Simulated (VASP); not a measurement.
# Ca3GeN (P4/mmm) in VASP: notebook, part 2 of 2

VASP 6.6.1. The steps go on from the part before.

### Step 3. Single point, PBEsol (uniaxial strain along c: -6.0 %, then relaxed in part)

INCAR reads:

```
  PREC = Accurate
  ENCUT = 520
  EDIFF = 1E-7
  ISMEAR = 0
  SIGMA = 0.1
  LREAL = F
  LASPH = T
  NELM = 80
  ALGO = Normal
  ISIF = 2
  LWAVE = F
  LCHARG = F
  GGA = PS
  NBANDS = 32
```

KPOINTS reads:

```
regular mesh
0
Gamma
  8 8 8
```

POSCAR reads:

```
Ca3GeN
1.0
    4.8337684516      0.0000000000      0.0000000000
    0.0000000000      4.8337684516      0.0000000000
    0.0000000000      0.0000000000      4.4694669586
Ca Ge N
3 1 1
Direct
    0.0000000000      0.5000000000      0.5000000000
    0.5000000000      0.0000000000      0.5000000000
    0.5000000000      0.5000000000      0.0000000000
    0.0000000000      0.0000000000      0.0000000000
    0.5000000000      0.5000000000      0.5000000000
```

Potentials or basis: VASP PAW PBE potentials, release 64 (Ca_sv, Ge_d, N).

The run is started by

```bash
$ cat potpaw_PBE.64/Ca_sv/POTCAR potpaw_PBE.64/Ge_d/POTCAR potpaw_PBE.64/N/POTCAR > POTCAR
$ mpirun -np 1 vasp_std > vasp.out
```

OUTCAR:

```text
PREC = Accurate
   ENCUT = 520
   EDIFF = 1E-7
   ISMEAR = 0
   LREAL = F
   LASPH = T
   NELM = 80
   ISIF = 2
   GGA = PS

 ion  position               nearest neighbor table
   1  0.000  0.500  0.500-   5 2.42   5 2.42
   2  0.500  0.000  0.500-   5 2.42   5 2.42
   3  0.500  0.500  0.000-   5 2.23   5 2.23
   4  0.000  0.000  0.000-
   5  0.500  0.500  0.500-   3 2.23   3 2.23   1 2.42   2 2.42   2 2.42   1 2.42

  LATTYP: Found a simple tetragonal cell.
 ALAT       =     4.8337684516
 C/A-ratio  =     0.9246340621

  Lattice vectors:

 A1 = (   4.8337684516,   0.0000000000,   0.0000000000)
 A2 = (   0.0000000000,   4.8337684516,   0.0000000000)
 A3 = (   0.0000000000,   0.0000000000,   4.4694669586)

Analysis of symmetry for initial positions (statically):
=====================================================================
 Subroutine PRICEL returns:
 Original cell was already a primitive cell.

 Routine SETGRP: Setting up the symmetry group for a
 simple tetragonal supercell.

 Subroutine GETGRP returns: Found 16 space group operations
 (whereof 16 operations were pure point group operations)
 out of a pool of 16 trial point group operations.

The static configuration has the point symmetry D_4h.

Analysis of symmetry for dynamics (positions and initial velocities):
=====================================================================
 Subroutine PRICEL returns:
 Original cell was already a primitive cell.

 Routine SETGRP: Setting up the symmetry group for a
 simple tetragonal supercell.

 Subroutine GETGRP returns: Found 16 space group operations
 (whereof 16 operations were pure point group operations)
 out of a pool of 16 trial point group operations.

The dynamic configuration has the point symmetry D_4h.

 Subroutine INISYM returns: Found 16 space group operations
 (whereof 16 operations are pure point group operations),
 and found     1 'primitive' translations

[... 121 lines left out ...]
  volume/ion in A,a.u.               =      20.89       140.95
  Fermi-wavevector in a.u.,A,eV,Ry     =   1.272129  2.403975 22.018464  1.618311
  Thomas-Fermi vector in A             =   2.405024
   LORBIT       =      0    0 simple, 1 ext, 2 COOP (PROOUT), +10 PAW based schemes
   GGA     = PS    functional components
   LHFCALC =     F    Hartree Fock is set to
   AEXX    =    0.0000 exact exchange contribution
   IVDW    =     0    specifies the selected vdW correction
   LEPSILON=     F    determine dielectric tensor
   LRPA    =     F    only Hartree local field effects (RPA)
 non-spin polarized calculation
 Gauss-broadening in eV      SIGMA  =   0.10
  energy-cutoff  :      520.00
  volume of cell :      104.43
 maximum number of plane-waves:      2840
 NGX is ok and might be reduce to    36
   NGX = 17   NGY = 17   NGZ = 17

 number of electron      48.9999969 magnetization

 Free energy of the ion-electron system (eV)
  ---------------------------------------------------
  ext. energy  EPLUGINS =         0.00000000
  ---------------------------------------------------
  free energy    TOTEN  =       -23.77961522 eV

  energy without entropy =      -23.76310843  energy(sigma->0) =      -23.77136182

 E-fermi :   3.2861     XC(G=0):  -9.9384

 val. band max:        3.2847757730   @ k =   0.2500   0.1250   0.1250
 cond. band min:       3.2973165255   @ k =   0.3750   0.2500   0.1250
 fundamental gap:      0.0125407525
 Fermi energy:         3.2860937827

 k-point     1 :       0.0000    0.0000    0.0000
  band No.  band energies     occupation
      1     -36.2357      2.00000
      2     -36.1697      2.00000
      3     -35.6756      2.00000
      4     -19.8212      2.00000
      5     -19.8097      2.00000
      6     -19.8097      2.00000
[... 829 lines left out ...]
     31       7.6285      0.00000
     32       8.4538      0.00000

 [... further k-points ...]

------------------------ aborting loop because EDIFF is reached ----------------------------------------

  FORCE on cell =-STRESS in cart. coord.  units (eV):
  Direction    XX          YY          ZZ          XY          YZ          ZX
  --------------------------------------------------------------------------------------
  -------------------------------------------------------------------------------------
  Total        0.1428540      0.1428540      4.8473033      0.0000000      0.0000000     -0.0000000
  in kB        2.1916720      2.1916720     74.3675300      0.0000000      0.0000000     -0.0000000
  external PRESSURE =      26.2502913 kB  Pullay stress =       0.0000000 kB

 VOLUME and BASIS-vectors are now :
 -----------------------------------------------------------------------------
  energy-cutoff  :      520.00
  volume of cell :      104.43
      direct lattice vectors                 reciprocal lattice vectors
     4.833768452  0.000000000  0.000000000     0.206877928  0.000000000  0.000000000
     0.000000000  4.833768452  0.000000000     0.000000000  0.206877928  0.000000000
     0.000000000  0.000000000  4.469466959     0.000000000  0.000000000  0.223740327

 POSITION                                       TOTAL-FORCE (eV/Angst)
 -----------------------------------------------------------------------------------
      0.00000      2.41688      2.23473         0.000000      0.000000      0.000000
      2.41688      0.00000      2.23473         0.000000      0.000000      0.000000
      2.41688      2.41688      0.00000         0.000000      0.000000      0.000000
      0.00000      0.00000      0.00000         0.000000      0.000000      0.000000
      2.41688      2.41688      2.23473         0.000000      0.000000      0.000000
 -----------------------------------------------------------------------------------
    total drift:                                0.000000      0.000000      0.000000

  FREE ENERGIE OF THE ION-ELECTRON SYSTEM (eV)
  ---------------------------------------------------
  free  energy   TOTEN  =       -23.7796152222 eV

  energy  without entropy=      -23.7631084253  energy(sigma->0) =      -23.77136182
```

stdout:

```text
POSCAR found type information on POSCAR CaGeN
 POSCAR found :  3 types and       5 ions
 scaLAPACK will be used
 -----------------------------------------------------------------------------
|                                                                             |
|                                                                             |
|     You enforced a specific xc type in the INCAR file but a different       |
|     I HOPE YOU KNOW WHAT YOU ARE DOING!                                     |
|                                                                             |
 -----------------------------------------------------------------------------

 LDA part: xc-table for (Slater+PW92), standard interpolation
 POSCAR, INCAR and KPOINTS ok, starting setup
 FFT: planning ... GRIDC
 FFT: planning ... GRID_SOFT
 FFT: planning ... GRID
 WAVECAR not read
 entering main loop
```

Run time: 1.8 min. Hardware: 1 thread of Intel Xeon 6975P-C (Granite Rapids), shared host; peak memory 0.35 GiB.

Results:

* Free energy: -23.7796 eV
* Pressure: 2.6 GPa
* Band gap on the k mesh: zero (an odd number of electrons rules out a gap without spin polarisation)

Caveat: the cell differs from its parent crystal (uniaxial strain along c: -6.0 %, then relaxed in part); the PAW data sets were made with another functional, which shifts forces and pressure a little.

### Step 4. Single point, PBEsol (uniaxial strain along c: -6.0 %)

INCAR reads:

```
  PREC = Accurate
  ENCUT = 520
  EDIFF = 1E-6
  ISMEAR = 0
  SIGMA = 0.1
  LREAL = False
  LASPH = True
  NELM = 80
  ALGO = Normal
  ISIF = 2
  LWAVE = False
  LCHARG = False
  GGA = PS
  NBANDS = 32
```

KPOINTS is that of step 3.

POSCAR: that of step 3 with these lines changed.

```diff
@@ -2,4 +2,4 @@
 1.0
-    4.8337684516      0.0000000000      0.0000000000
-    0.0000000000      4.8337684516      0.0000000000
+    4.8260733649      0.0000000000      0.0000000000
+    0.0000000000      4.8260733649      0.0000000000
     0.0000000000      0.0000000000      4.4694669586
```

The run is started by

```bash
$ cat potpaw_PBE.64/Ca_sv/POTCAR potpaw_PBE.64/Ge_d/POTCAR potpaw_PBE.64/N/POTCAR > POTCAR
$ mpirun -np 1 vasp_std > vasp.out
```

Wall time 1.7 min (1 thread of Intel Xeon 6975P-C (Granite Rapids), shared host); peak memory 0.36 GiB.

The run converged. Its results:

```yaml
Free_energy: -23.7788 eV
Pressure: 2.8 GPa
Band_gap_on_the_k_mesh: zero (an odd number of electrons rules out a gap without spin polarisation)
```

Stress tensor (GPa, compression positive):
```
0.45 0.00 0.00
0.00 0.45 0.00
0.00 0.00 7.58
```

Levels at points of the mesh, in eV from the Fermi level:
| k point | band 22 | band 23 | band 24 | band 25 | band 26 | band 27 | band 28 | band 29 |
| --- | --- | --- | --- | --- | --- | --- | --- | --- |
| (0.00, 0.00, 0.00) | -0.16 | 1.06 | 1.06 | 1.07 | 1.16 | 1.41 | 1.97 | 2.27 |
| (0.50, 0.00, 0.00) | -0.83 | -0.24 | -0.11 | 0.32 | 2.19 | 2.78 | 3.61 | 3.63 |
| (0.50, 0.50, 0.00) | -0.75 | -0.75 | -0.49 | 0.07 | 3.06 | 3.70 | 3.70 | 3.94 |
| (0.00, 0.00, 0.50) | -0.97 | -0.97 | -0.14 | -0.14 | 2.45 | 2.69 | 3.16 | 4.23 |
| (0.50, 0.00, 0.50) | -1.20 | -0.91 | -0.77 | -0.25 | 3.29 | 3.39 | 3.42 | 3.64 |
| (0.50, 0.50, 0.50) | -2.40 | -0.84 | -0.56 | -0.56 | 2.46 | 3.00 | 3.00 | 3.95 |

Caveat: the cell differs from its parent crystal (uniaxial strain along c: -6.0 %); the PAW data sets were made with another functional, which shifts forces and pressure a little.

### Step 5. Single point, PBEsol (uniaxial strain along c: +6.0 %)

INCAR reads:

```
SYSTEM = Ca3GeN
  PREC = Accurate
  ENCUT = 520
  EDIFF = 1E-6
  ISMEAR = 0
  SIGMA = 0.1
  LREAL = .FALSE.
  LASPH = .TRUE.
  NELM = 60
  ALGO = Normal
  ISIF = 2
  LWAVE = .FALSE.
  LCHARG = .TRUE.
  GGA = PS
  LELF = .TRUE.
  LVHAR = .TRUE.
  NBANDS = 32
```

KPOINTS reads:

```
Automatic mesh
0
G
  8 8 8
  0 0 0
```

POSCAR: that of step 4 with these lines changed.

```diff
@@ -2,5 +2,5 @@
 1.0
-    4.8260733649      0.0000000000      0.0000000000
-    0.0000000000      4.8260733649      0.0000000000
-    0.0000000000      0.0000000000      4.4694669586
+    4.6834308024      0.0000000000      0.0000000000
+    0.0000000000      4.6834308024      0.0000000000
+    0.0000000000      0.0000000000      5.0400372086
 Ca Ge N
```

The run is started by

```bash
$ cat potpaw_PBE.64/Ca_sv/POTCAR potpaw_PBE.64/Ge_d/POTCAR potpaw_PBE.64/N/POTCAR > POTCAR
$ mpirun -np 1 vasp_std > vasp.out
```

It took 4.5 min on 1 thread of Intel Xeon Platinum 8259CL at 2.50GHz (Skylake/Cascade Lake), shared host; peak memory 0.39 GiB.

The run converged. Its results:

- Free energy: -23.8277 eV
- Pressure: -1.0 GPa
- Band gap on the k mesh: zero (an odd number of electrons rules out a gap without spin polarisation)

Stress tensor (GPa, compression positive):
```
 0.74  0.00  0.00
 0.00  0.74  0.00
 0.00  0.00 -4.40
```

Levels at points of the mesh, in eV from the Fermi level:
```csv
k point,band 21,band 22,band 23,band 24,band 25,band 26,band 27,band 28,band 29,band 30
"(0.00, 0.00, 0.00)",-0.53,-0.53,0.91,0.98,1.16,1.16,1.23,2.09,2.09,2.27
"(0.50, 0.00, 0.00)",-1.78,-1.06,-0.65,-0.23,0.10,2.21,2.70,3.06,3.94,4.07
"(0.50, 0.50, 0.00)",-2.53,-1.33,-0.81,-0.81,-0.28,3.13,3.13,3.16,3.81,3.88
"(0.00, 0.00, 0.50)",-1.67,-0.54,-0.54,0.17,0.17,2.13,2.70,3.30,3.38,3.98
"(0.50, 0.00, 0.50)",-2.50,-0.83,-0.77,-0.71,-0.04,2.89,3.41,3.56,3.61,3.98
"(0.50, 0.50, 0.50)",-2.37,-2.37,-0.76,-0.76,-0.57,2.52,2.52,3.13,4.02,4.02
```

Caveat: the cell differs from its parent crystal (uniaxial strain along c: +6.0 %); the PAW data sets were made with another functional, which shifts forces and pressure a little.

### Step 6. Overview

```tsv
cell	gap on the mesh (eV)	pressure (GPa)
a = 4.698, b = 4.698, c = 5.040 Å, 5 atoms	none	-1.4
a = 4.834, b = 4.834, c = 4.469 Å, 5 atoms	none	2.6
a = 4.826, b = 4.826, c = 4.469 Å, 5 atoms	none	2.8
a = 4.683, b = 4.683, c = 5.040 Å, 5 atoms	none	-1.0
```

Alike in all rows: task single point; level PBEsol; potentials or basis VASP PAW PBE potentials, release 64 (Ca_sv, Ge_d, N); no spin polarisation; k mesh 8 × 8 × 8; cutoff (eV) 520; smearing gaussian 0.1 eV.

Caveats: the PAW data sets were made with another functional, which shifts forces and pressure a little.

Absolute energies hang on the potentials; compare differences alone.
